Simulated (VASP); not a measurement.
# CrO₂: magnetic anisotropy

CrO₂, sheet, 3 atoms in the cell. LDA, DFT+U, spin-orbit coupling, magnetic anisotropy; PAW potentials O, Cr_pv (LDA set).

Hubbard U (eV): Cr shell d, U 4; LDAUTYPE: 2; Starting moments (muB): 0, 0, 4; Method: fixed density (force theorem); Directions run: 2.

## Input

INCAR.step1:
```
SYSTEM = CrO2
PREC     = Accurate       ! precision mode
ENCUT    = 450            ! plane-wave cutoff, eV
EDIFF    = 1E-8           ! SCF threshold, eV
NELM     = 200            ! most SCF steps
ALGO     = Normal         ! electronic algorithm
ISMEAR   = 0              ! smearing method
SIGMA    = 0.05           ! smearing width, eV
LREAL    = .FALSE.        ! projectors in reciprocal space
LASPH    = .TRUE.         ! aspherical terms in the spheres
LMAXMIX  = 4              ! l up to which the mixer works
LORBIT   = 11             ! projections on sites
LWAVE    = .FALSE.        ! write WAVECAR
LCHARG   = .TRUE.         ! write CHGCAR
GGA      = CA             ! functional
VOSKOWN  = 1            
GGA_COMPAT= .FALSE.      
ISYM     = 2            
LDAU     = .TRUE.         ! DFT+U
LDAUTYPE = 2            
LDAUL    = -1 2           ! shell
LDAUU    = 0 4            ! U, eV
LDAUJ    = 0 0          
LDAUPRINT= 1            
ISPIN    = 2              ! spin polarisation
MAGMOM   = 0 0 4          ! initial moments
NBANDS   = 21             ! bands
```

INCAR.step2, as INCAR.step1 but for:
```
- LCHARG = .TRUE.
- ISPIN = 2
- MAGMOM = 0 0 4
- NBANDS = 21
+ LCHARG = .FALSE.
+ LSORBIT = .TRUE.
+ LORBMOM = .TRUE.
+ MAGMOM = 0 0 0 0 0 0 0 0 4
+ SAXIS = 0 0 1
+ ICHARG = 11
+ NBANDS = 42
```

INCAR.step3, as INCAR.step2 but for:
```
- SAXIS = 0 0 1
+ SAXIS = 1 0 0
```

KPOINTS:
```
k-points
0
Gamma
  9 9 1
```

POSCAR:
```
CrO2
1.0
    2.9799359938      0.0000000000      0.0000000000
    1.4899679969      2.5807002723      0.0000000000
    0.0000000000      0.0000000000     17.8465655097
O Cr
2 1
Direct
    0.0000000000      0.0000000000      0.5517344782
    0.3333333333      0.3333333333      0.4482655218
    0.6666666667      0.6666666667      0.5000000000
```

Commands (each step's output is kept before the next begins):
```
cat potpaw_LDA.64/O/POTCAR potpaw_LDA.64/Cr_pv/POTCAR > POTCAR
cp INCAR.step1 INCAR
mpirun -np 4 vasp_std > vasp.out
cp INCAR.step2 INCAR
mpirun -np 4 vasp_ncl > vasp.out
cp INCAR.step3 INCAR
mpirun -np 4 vasp_ncl > vasp.out
```

## Result

- Largest energy difference between the axes (meV per magnetic atom): 0.18
- Spin moment (muB per cell): 2.00

Energy by direction of the moments:

| Axis (Cartesian) | Energy (meV per magnetic atom) | Orbital moments (muB) |
|---|---|---|
| 0.00 0.00 1.00 | 0.000 | 0.000 0.000 -0.022 |
| 1.00 0.00 0.00 | -0.179 | -0.002 -0.002 -0.041 |

DFT+U with 4 eV on Cr d.

Limits: Only one order of the moments was run.

VASP 6.6.1 took 93 s on 4 cores (AMD EPYC 9R45 (Zen 5)), a shared host.
